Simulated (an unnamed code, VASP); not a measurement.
# Sn in two plane-wave programs, part 3 of 3

Aim: how closely do two programs agree when they are given the same cell, functional and k mesh? The cell is taken from a series of runs on this material, whose earlier steps may have relaxed, scaled, displaced or heated it; both programs get it as it stands.

VASP 6.6.1 and the unnamed code.

So far: Set-up; the unnamed code: zone-centre phonons, PBEsol; VASP: zone-centre phonons, PBEsol.

### Step 3. VASP: zone-centre phonons, PBEsol (continued)

Level of this step: PBEsol; plane waves and PAW (Sn_d) (VASP).

Numbers of over 12 decimals in the logs are rounded to 6 here.

OUTCAR, selected parts (step 3):

```text
ion  position               nearest neighbor table
   1  0.500  0.500  0.500-   2 2.84   2 2.84   2 2.84   2 2.84
   2  0.750  0.750  0.750-   1 2.84   1 2.84   1 2.84   1 2.84

  LATTYP: Found a body centered tetragonal cell.
 ALAT       =     4.6702477771
 C/A-ratio  =     1.3860989220

 Subroutine GETGRP returns: Found  4 space group operations
 (whereof  2 operations were pure point group operations)

The static configuration has the point symmetry C_1h.
 The point group associated with its full space group is C_2h.

   k-points           NKPTS =   1728   k-points in BZ     NKDIM =   1728   number of bands    NBANDS=     20

   dimension x,y,z NGX =    36 NGY =   36 NGZ =   36
   dimension x,y,z NGXF=    72 NGYF=   72 NGZF=   72

   ENCUT  =  500.0 eV  36.75 Ry    6.06 a.u.   8.43  8.43  8.51*2*pi/ulx,y,z

   NELECT =      28.0000    total number of electrons

 k-points in reciprocal lattice and weights: Points of the shifted mesh
   0.04166667  0.04166667  0.04166667       0.001
   0.04166667  0.04166667  0.12500000       0.001
   0.04166667  0.04166667  0.20833333       0.001
   0.04166667  0.04166667  0.29166667       0.001
   0.04166667  0.04166667  0.37500000       0.001
   0.04166667  0.04166667  0.45833333       0.001
   0.04166667  0.04166667  0.54166667       0.001
   0.04166667  0.04166667  0.62500000       0.001
   0.04166667  0.04166667  0.70833333       0.001
[...]
0.95833333  0.95833333  0.87500000       0.001
   0.95833333  0.95833333  0.95833333       0.001

 average (electrostatic) potential at core
       1-101.6191       2-101.6191

  Total       -0.2960791     -0.2960791     -0.0285582     -0.0239270     -0.0151037     -0.0151036
  in kB       -6.7194584     -6.7194584     -0.6481226     -0.5430191     -0.3427751     -0.3427737
  external PRESSURE =      -4.6956798 kB  Pullay stress =       0.0000000 kB

  energy-cutoff  :      500.00
  volume of cell :       70.60
      direct lattice vectors                 reciprocal lattice vectors
     0.000000000  3.302363873  3.236712705    -0.151406695  0.151406695  0.154477720
     3.302363873  0.000000000  3.236712705     0.151406695 -0.151406695  0.154477720
     3.302363873  3.302363873  0.000000000     0.151406695  0.151406695 -0.154477720

 POSITION                                       TOTAL-FORCE (eV/Angst)
 -----------------------------------------------------------------------------------
      3.30208      3.30208      3.23602         0.000006      0.000006      0.000015
      4.95383      4.95383      4.85576        -0.000006     -0.000006     -0.000015
 -----------------------------------------------------------------------------------
    total drift:                               -0.000000      0.000000     -0.000000

 Eigenvectors and eigenvalues of the dynamical matrix
 ----------------------------------------------------

   1 f  =    5.563095 THz    34.953956 2PiTHz  185.564873 cm-1    23.007102 meV
             X         Y         Z           dx          dy          dz
      3.302080  3.302080  3.236019     0.418772    0.418772    0.386343
      4.953829  4.953829  4.855763    -0.418772   -0.418772   -0.386343

   2 f  =    5.303763 THz    33.324526 2PiTHz  176.914491 cm-1    21.934591 meV
             X         Y         Z           dx          dy          dz
      3.302080  3.302080  3.236019     0.273185    0.273185   -0.592233
      4.953829  4.953829  4.855763    -0.273185   -0.273185    0.592233

   3 f  =    5.255965 THz    33.024203 2PiTHz  175.320125 cm-1    21.736915 meV
             X         Y         Z           dx          dy          dz
      3.302080  3.302080  3.236019     0.500000   -0.500000    0.000000
      4.953829  4.953829  4.855763    -0.500000    0.500000   -0.000000

   4 f  =    0.000000 THz     0.000001 2PiTHz    0.000003 cm-1     0.000000 meV
             X         Y         Z           dx          dy          dz
      3.302080  3.302080  3.236019     0.307777   -0.567332    0.288804
      4.953829  4.953829  4.855763     0.307777   -0.567332    0.288804

   5 f  =    0.000000 THz     0.000000 2PiTHz    0.000002 cm-1     0.000000 meV
             X         Y         Z           dx          dy          dz
      3.302080  3.302080  3.236019     0.511055    0.028909   -0.487840
      4.953829  4.953829  4.855763     0.511055    0.028909   -0.487840

   6 f  =    0.000000 THz     0.000000 2PiTHz    0.000001 cm-1     0.000000 meV
             X         Y         Z           dx          dy          dz
      3.302080  3.302080  3.236019     0.379601    0.421069    0.422616
      4.953829  4.953829  4.855763     0.379601    0.421069    0.422616

 ELASTIC MODULI CONTR FROM IONIC RELAXATION (kBar)
 Direction    XX          YY          ZZ          XY          YZ          ZX
 --------------------------------------------------------------------------------
 XX          -1.9337      1.4845      0.4025      3.5106    -15.1731     14.3662
 YY           1.4845     -1.9337      0.4025      9.4418      9.5513    -16.3306
 ZZ           0.4025      0.4025     -0.8319     -9.8976      8.1529      4.6001
 XY           3.5106      9.4418     -9.8976   -218.4065     11.3728     10.9791
 YZ         -15.1731      9.5513      8.1529     11.3728   -212.4584     18.6275
 ZX          14.3662    -16.3306      4.6001     10.9791     18.6275   -215.1508
 --------------------------------------------------------------------------------
```

### Step 4. Differences

Known differences besides the potentials themselves: the cutoff is 420 eV in the unnamed code and 500 eV in VASP; the unnamed code makes its cores anew for this functional, VASP keeps those of its PBE data sets. Total energies have different zeros and are not compared.

The two programs side by side:

```csv
quantity,unnamed code,VASP,difference
optical mode 1 (cm⁻¹),174.3,175.3,-0.59 %
optical mode 2 (cm⁻¹),176.0,176.9,-0.52 %
optical mode 3 (cm⁻¹),185.6,185.6,+0.01 %
```

Modes are paired by rising frequency, not by their patterns, so a pair may set unlike modes beside each other; they are those without the splitting of longitudinal modes.

### Step 5. Outcome

```json
{"r.m.s. difference of the optical zone-centre modes, each program's sorted by frequency (zone-centre phonons, PBEsol)": "0.80 cm⁻¹", "difference in optical mode 1 (zone-centre phonons, PBEsol)": "-0.6 %"}
```

What this shows: The r.m.s. difference of the optical zone-centre modes, each program's sorted by frequency is 0.80 cm⁻¹ (zone-centre phonons, PBEsol). Among the rows given in per cent, the largest difference of the zone-centre phonons, PBEsol pair is in optical mode 1, -0.6 %. Such differences can come from data sets, numerical settings and the points named under the comparisons, not from the functional's error against experiment.

Run times and hardware (DFPT phonons, PBEsol, Sn, 2 atoms, k-mesh 12×12×12), on shared hosts:

| program | cutoff | hardware | wall time |
| --- | --- | --- | --- |
| VASP | 500 eV | 2 MPI ranks of Intel Xeon Platinum 8488C (Sapphire Rapids) | not given |
| unnamed code | 420 eV | 4 threads of Intel Xeon Platinum 8581C at 2.30GHz (Emerald Rapids) | 33 s |

[Lines on the potential files, build, host, timing and source positions are cut from VASP's logs without a mark.]

[Logs are printed without paths, hosts, clocks, repeated set-up lines and the standing remarks that a program may print on its own settings, such as how far it seeks lower states.]

[Hosts, paths, dates, database ids (printed as entryN), source tags and the programs' standing remarks are cut or masked in the printed files.]

[VASP runs that did not converge can be left out without a line of their own.]
